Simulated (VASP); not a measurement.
# BaGaGeH (P3m1) in VASP: single point with r2SCAN

Aim: the single point of BaGaGeH with r2SCAN.

All numbers are computed with VASP 6.6.1; they aren't measurements. Logs are shortened: lines on timing, memory, paths and dates and some standing lists are left out, and cuts for length are marked.

### Step 1. The cell of the first run

It takes space group P3m1 (No. 156, trigonal). The conventional cell has a = 4.376 Å, b = 4.376 Å, c = 5.269 Å, α = 90.00°, β = 90.00°, γ = 120.00°. Ba (site symmetry 3m) has 3 H at 2.60 Å and 3 Ge at 3.45 Å and 3 Ga at 3.46 Å within 3.5 Å. Ga (site symmetry 3m) has 1 H at 1.75 Å within 2.3 Å. Within 3.5 Å of Ge (site symmetry 3m) lie 3 Ga at 2.59 Å and 3 H at 3.42 Å and 3 Ba at 3.45 Å. H (site symmetry 3m) has 1 Ga at 1.75 Å within 2.3 Å.

### Step 2. Single point, r2SCAN

The input, POSCAR:

```
BaGaGeH
1.0
    4.3757982845      0.0000000000      0.0000000000
   -2.1878991422      3.7895524762      0.0000000000
    0.0000000000      0.0000000000      5.2687000000
Ba Ga Ge H
1 1 1 1
Direct
    0.3333333333      0.6666666667      0.0000000000
    0.0000000000      0.0000000000      0.5506000000
    0.6666666667      0.3333333333      0.4463000000
    0.0000000000      0.0000000000      0.8830000000
```

The input, INCAR.step1:

```
PREC = Accurate ; ENCUT = 550
ISMEAR = 0 ; SIGMA = 0.03
LREAL = F ; LASPH = T
NELM = 120 ; NBANDS = 27
GGA = PE ; ALGO = Normal
EDIFF = 1E-5 ; LWAVE = T
LCHARG = F ; GGA_COMPAT = F
```

The input, INCAR.step2:

```
PREC = Accurate ; ENCUT = 550
EDIFF = 1E-6 ; ISMEAR = 0
SIGMA = 0.03 ; LREAL = F
LASPH = T ; NELM = 120
ALGO = Normal ; ISIF = 2
LWAVE = F ; LCHARG = T
METAGGA = R2SCAN ; LMIXTAU = T
LELF = T ; LVHAR = T
NBANDS = 27 ; ISTART = 1
GGA_COMPAT = F
```

The input, KPOINTS:

```
Automatic mesh
0
Gamma
  12 12 6
```

Potentials or basis: VASP PAW PBE potentials, release 64 (Ba_sv, Ga_d, Ge_d, H).

The run is started by

```
> cat potpaw_PBE.64/Ba_sv/POTCAR potpaw_PBE.64/Ga_d/POTCAR potpaw_PBE.64/Ge_d/POTCAR potpaw_PBE.64/H/POTCAR > POTCAR
> cp INCAR.step1 INCAR
> mpirun -np 1 vasp_std > vasp.out
> cp INCAR.step2 INCAR
> mpirun -np 1 vasp_std > vasp.out
```

OUTCAR:

```text
PREC = Accurate
   ENCUT = 550
   EDIFF = 1E-6
   ISMEAR = 0
   LREAL = F
   LASPH = T
   NELM = 120
   ISIF = 2
   METAGGA = R2SCAN
   ISTART = 1

 ion  position               nearest neighbor table
   1  0.333  0.667  0.000-   4 2.60   4 2.60   4 2.60   3 3.45   3 3.45   3 3.45   2 3.46   2 3.46
                             2 3.46
   2  0.000  0.000  0.551-   4 1.75   3 2.59   3 2.59   3 2.59   1 3.46   1 3.46   1 3.46
   3  0.667  0.333  0.446-   2 2.59   2 2.59   2 2.59   1 3.45   1 3.45   1 3.45
   4  0.000  0.000  0.883-   2 1.75   1 2.60   1 2.60   1 2.60

  LATTYP: Found a hexagonal cell.
 ALAT       =     4.3757982845
 C/A-ratio  =     1.2040545879

  Lattice vectors:

 A1 = (   4.3757982845,   0.0000000000,   0.0000000000)
 A2 = (  -2.1878991422,   3.7895524762,   0.0000000000)
 A3 = (   0.0000000000,   0.0000000000,   5.2687000000)

Analysis of symmetry for initial positions (statically):
=====================================================================
 Subroutine PRICEL returns:
 Original cell was already a primitive cell.

 Routine SETGRP: Setting up the symmetry group for a
 hexagonal supercell.

 Subroutine GETGRP returns: Found  6 space group operations
 (whereof  6 operations were pure point group operations)
 out of a pool of 24 trial point group operations.

The static configuration has the point symmetry C_3v.

Analysis of symmetry for dynamics (positions and initial velocities):
=====================================================================
 Subroutine PRICEL returns:
 Original cell was already a primitive cell.

 Routine SETGRP: Setting up the symmetry group for a
 hexagonal supercell.

 Subroutine GETGRP returns: Found  6 space group operations
 (whereof  6 operations were pure point group operations)
 out of a pool of 24 trial point group operations.

The dynamic configuration has the point symmetry C_3v.

 Subroutine INISYM returns: Found  6 space group operations
 (whereof  6 operations are pure point group operations),
 and found     1 'primitive' translations

----------------------------------------------------------------------------------------

                                     Primitive cell

  volume of cell :      87.3673

  direct lattice vectors                    reciprocal lattice vectors
     4.375798285  0.000000000  0.000000000     0.228529730  0.131941701  0.000000000
    -2.187899142  3.789552476  0.000000000     0.000000000  0.263883402  0.000000000
     0.000000000  0.000000000  5.268700000     0.000000000  0.000000000  0.189800140

  length of vectors
     4.375798285  4.375798284  5.268700000     0.263883402  0.263883402  0.189800140

  position of ions in fractional coordinates (direct lattice)
     0.333333333  0.666666667  0.000000000
     0.000000000  0.000000000  0.550600000
     0.666666667  0.333333333  0.446300000
     0.000000000  0.000000000  0.883000000

  ion indices of the primitive-cell ions
   primitive index   ion index
                 1           1
                 2           2
                 3           3
                 4           4

----------------------------------------------------------------------------------------

 KPOINTS: Automatic mesh

Automatic generation of k-mesh.
 Grid dimensions read from file:
 generate k-points for:   12   12    6

 Generating k-lattice:

  Cartesian coordinates                     Fractional coordinates (reciprocal lattice)
     0.019044144  0.010995142  0.000000000     0.083333333  0.000000000  0.000000000
     0.000000000  0.021990284  0.000000000     0.000000000  0.083333333  0.000000000
     0.000000000  0.000000000  0.031633357     0.000000000  0.000000000  0.166666667

  Length of vectors
     0.021990284  0.021990284  0.031633357

  Shift w.r.t. Gamma in fractional coordinates (k-lattice)
     0.000000000  0.000000000  0.000000000

 Subroutine IBZKPT returns following result:
 ===========================================

 Found    100 irreducible k-points:

 Following reciprocal coordinates:
            Coordinates               Weight
  0.000000  0.000000  0.000000      1.000000
  0.083333  0.000000  0.000000      6.000000
  0.166667  0.000000  0.000000      6.000000
  0.250000 -0.000000  0.000000      6.000000
  0.333333  0.000000  0.000000      6.000000
  0.416667  0.000000  0.000000      6.000000
[... 16 lines left out ...]
  0.166667  0.000000  0.166667      6.000000
  0.000000  0.166667  0.166667      6.000000
 [... further k-points ...]
   k-points           NKPTS =    100   k-points in BZ     NKDIM =    100   number of bands    NBANDS=     27
   number of dos      NEDOS =    301   number of ions     NIONS =      4
   total plane-waves  NPLWV =  51840
   dimension x,y,z NGX =    36 NGY =   36 NGZ =   40
   dimension x,y,z NGXF=    72 NGYF=   72 NGZF=   80
   ions per type =               1   1   1   1
   NGX,Y,Z   is equivalent  to a cutoff of  13.68, 13.68, 12.62 a.u.
   NGXF,Y,Z  is equivalent  to a cutoff of  27.35, 27.35, 25.24 a.u.
 SYSTEM =  unknown system
   PREC   = accura    normal or accurate (medium, high low for compatibility)
   ISTART =      1    job   : 0-new  1-cont  2-samecut
   ICHARG =      0    charge: 1-file 2-atom 10-const
   ISPIN  =      1    spin polarized calculation?
   LNONCOLLINEAR =      F non collinear calculations
   LSORBIT =      F    spin-orbit coupling
   LASPH  =      T    aspherical Exc in radial PAW
   ENCUT  =  550.0 eV  40.42 Ry    6.36 a.u.   8.37  8.37 10.07*2*pi/ulx,y,z
   NELM   =    120;   NELMIN=  2; NELMDL=  0     # of ELM steps
   EDIFF  = 0.1E-05   stopping-criterion for ELM
   LREAL  =      F    real-space projection
   EDIFFG = 0.1E-04   stopping-criterion for IOM
   NSW    =      0    number of steps for IOM
   IBRION =     -1    ionic relax: 0-MD 1-quasi-New 2-CG
   NFREE  =      0    steps in history (QN), initial steepest desc. (CG)
   ISIF   =      2    stress and relaxation
   ISYM   =      2    0-nonsym 1-usesym 2-fastsym
   POTIM  = 0.5000    time-step for ionic-motion
   TEBEG  =    0.0;   TEEND  =   0.0 temperature during run
   PSTRESS=    0.0 pullay stress
   NELECT =      38.0000    total number of electrons
   NUPDOWN=      -1.0000    fix difference up-down
   EMIN   =  10.00;   EMAX   =-10.00  energy-range for DOS
   EFERMI =   0.00;   METHOD = LEGACY
   ISMEAR =     0;   SIGMA  =   0.03  broadening in eV -4-tet -1-fermi 0-gaus
   EFERMI_NEDOS =   21; number of points for ismear=-14 and -15
   IALGO  =     38    algorithm
   IMIX   =      4    mixing-type and parameters
     AMIX     =   0.40;   BMIX     =  1.00
     AMIX_MAG =   1.60;   BMIX_MAG =  1.00
  volume/ion in A,a.u.               =      21.84       147.40
  Fermi-wavevector in a.u.,A,eV,Ry     =   1.240375  2.343970 20.932986  1.538531
  Thomas-Fermi vector in A             =   2.374819
   LORBIT       =      0    0 simple, 1 ext, 2 COOP (PROOUT), +10 PAW based schemes
   METAGGA = R2SCAN    functional components
   LHFCALC =     F    Hartree Fock is set to
   AEXX    =    0.0000 exact exchange contribution
   IVDW    =     0    specifies the selected vdW correction
   LEPSILON=     F    determine dielectric tensor
   LRPA    =     F    only Hartree local field effects (RPA)
 non-spin polarized calculation
 Gauss-broadening in eV      SIGMA  =   0.03
  energy-cutoff  :      550.00
  volume of cell :       87.37
 maximum number of plane-waves:      2586
 NGX is ok and might be reduce to    36
   NGX = 17   NGY = 17   NGZ = 21

 number of electron      37.9999983 magnetization

 Free energy of the ion-electron system (eV)
  ---------------------------------------------------
  ext. energy  EPLUGINS =         0.00000000
  ---------------------------------------------------
  free energy    TOTEN  =       -57.56700549 eV

  energy without entropy =      -57.56700549  energy(sigma->0) =      -57.56700549

 E-fermi :   3.5114     XC(G=0): -10.2403

 val. band max:        3.3696994319   @ k =   0.0000   0.0000   0.5000
 cond. band min:       3.6653743814   @ k =   0.0000   0.0000   0.5000
 fundamental gap:      0.2956749496
 Fermi energy:         3.5114182891

 k-point     1 :       0.0000    0.0000    0.0000
  band No.  band energies     occupation
      1     -25.1698      2.00000
      2     -20.8938      2.00000
      3     -20.8938      2.00000
      4     -20.8293      2.00000
      5     -20.8293      2.00000
      6     -20.8144      2.00000
[... 19 lines left out ...]
     26       8.0546      0.00000
     27       8.0546      0.00000

 k-point     2 :       0.0833    0.0000    0.0000
  band No.  band energies     occupation
      1     -25.1669      2.00000
      2     -20.8939      2.00000
      3     -20.8937      2.00000
      4     -20.8294      2.00000
      5     -20.8293      2.00000
      6     -20.8142      2.00000
[... 19 lines left out ...]
     26       8.2955      0.00000
     27       8.3715      0.00000

 k-point     3 :       0.1667    0.0000    0.0000
  band No.  band energies     occupation
      1     -25.1588      2.00000
      2     -20.8940      2.00000
      3     -20.8932      2.00000
      4     -20.8296      2.00000
      5     -20.8293      2.00000
      6     -20.8139      2.00000
[... 19 lines left out ...]
     26       8.8937      0.00000
     27       9.1303      0.00000

 k-point     4 :       0.2500   -0.0000    0.0000
  band No.  band energies     occupation
      1     -25.1476      2.00000
      2     -20.8942      2.00000
      3     -20.8926      2.00000
      4     -20.8299      2.00000
      5     -20.8294      2.00000
      6     -20.8135      2.00000
[... 19 lines left out ...]
     26       9.6439      0.00000
     27      10.2213      0.00000

 k-point     5 :       0.3333    0.0000    0.0000
  band No.  band energies     occupation
      1     -25.1365      2.00000
      2     -20.8945      2.00000
      3     -20.8919      2.00000
      4     -20.8301      2.00000
      5     -20.8294      2.00000
      6     -20.8131      2.00000
[... 19 lines left out ...]
     26      10.5616      0.00000
     27      11.2706      0.00000

 k-point     6 :       0.4167    0.0000    0.0000
  band No.  band energies     occupation
      1     -25.1283      2.00000
      2     -20.8946      2.00000
      3     -20.8915      2.00000
      4     -20.8303      2.00000
      5     -20.8294      2.00000
      6     -20.8128      2.00000
[... 444 lines left out ...]
      1     -25.1662      2.00000
      2     -20.8939      2.00000
      3     -20.8937      2.00000
      4     -20.8294      2.00000
      5     -20.8293      2.00000
      6     -20.8142      2.00000
[... 19 lines left out ...]
     26       8.4983      0.00000
     27       9.4587      0.00000

 k-point    22 :       0.0000    0.0833    0.1667
  band No.  band energies     occupation
      1     -25.1662      2.00000
      2     -20.8939      2.00000
      3     -20.8937      2.00000
      4     -20.8294      2.00000
      5     -20.8293      2.00000
      6     -20.8142      2.00000
[... 19 lines left out ...]
     26       8.8602      0.00000
     27       8.8706      0.00000

 k-point    23 :       0.1667    0.0000    0.1667
  band No.  band energies     occupation
      1     -25.1581      2.00000
      2     -20.8940      2.00000
      3     -20.8932      2.00000
      4     -20.8296      2.00000
      5     -20.8294      2.00000
      6     -20.8139      2.00000
[... 19 lines left out ...]
     26       8.5987      0.00000
     27       9.8398      0.00000

 k-point    24 :       0.0000    0.1667    0.1667
  band No.  band energies     occupation
      1     -25.1581      2.00000
      2     -20.8940      2.00000
      3     -20.8932      2.00000
      4     -20.8296      2.00000
      5     -20.8294      2.00000
      6     -20.8139      2.00000
[... 19 lines left out ...]
     26       8.6112      0.00000
     27       9.0553      0.00000

 [... further k-points ...]

------------------------ aborting loop because EDIFF is reached ----------------------------------------

  FORCE on cell =-STRESS in cart. coord.  units (eV):
  Direction    XX          YY          ZZ          XY          YZ          ZX
  --------------------------------------------------------------------------------------
  -------------------------------------------------------------------------------------
  Total       -0.6189154     -0.6189154     -0.3357963     -0.0000000      0.0000000      0.0000000
  in kB      -11.3499306    -11.3499306     -6.1579741     -0.0000000      0.0000000      0.0000000
  external PRESSURE =      -9.6192784 kB  Pullay stress =       0.0000000 kB

 VOLUME and BASIS-vectors are now :
 -----------------------------------------------------------------------------
  energy-cutoff  :      550.00
  volume of cell :       87.37
      direct lattice vectors                 reciprocal lattice vectors
     4.375798285  0.000000000  0.000000000     0.228529730  0.131941701  0.000000000
    -2.187899142  3.789552476  0.000000000     0.000000000  0.263883402  0.000000000
     0.000000000  0.000000000  5.268700000     0.000000000  0.000000000  0.189800140

 POSITION                                       TOTAL-FORCE (eV/Angst)
 -----------------------------------------------------------------------------------
     -0.00000      2.52637      0.00000        -0.000000     -0.000000      0.017163
      0.00000      0.00000      2.90095        -0.000000      0.000000      0.050546
      2.18790      1.26318      2.35142         0.000000     -0.000000      0.085343
      0.00000      0.00000      4.65226        -0.000000     -0.000000     -0.153052
 -----------------------------------------------------------------------------------
    total drift:                                0.000000      0.000000     -0.012346

  FREE ENERGIE OF THE ION-ELECTRON SYSTEM (eV)
  ---------------------------------------------------
  free  energy   TOTEN  =       -57.5670054937 eV

  energy  without entropy=      -57.5670054937  energy(sigma->0) =      -57.56700549
```

It took 21 min on 1 thread of Intel Xeon 8259CL, shared host; peak memory 0.45 GiB.

Results:

| Item | Value |
| --- | --- |
| Free energy | -57.5670 eV |
| Pressure | -1.0 GPa |
| Largest force | 0.153 eV/Å |
| Band gap on the k mesh | 0.30 eV |

Forces in eV/Å, atoms in the order of the input:
```
Ba   0.000  0.000  0.017
Ga   0.000  0.000  0.051
Ge   0.000  0.000  0.085
H    0.000  0.000 -0.153
```

Stress tensor (GPa, compression positive):
```
-1.13  0.00  0.00
 0.00 -1.13  0.00
 0.00  0.00 -0.62
```

Caveat: the PAW data sets were made with another functional, which shifts forces and pressure a little; spin-orbit coupling is left out, which moves the levels of the heavy elements. A k mesh can miss the band edges.
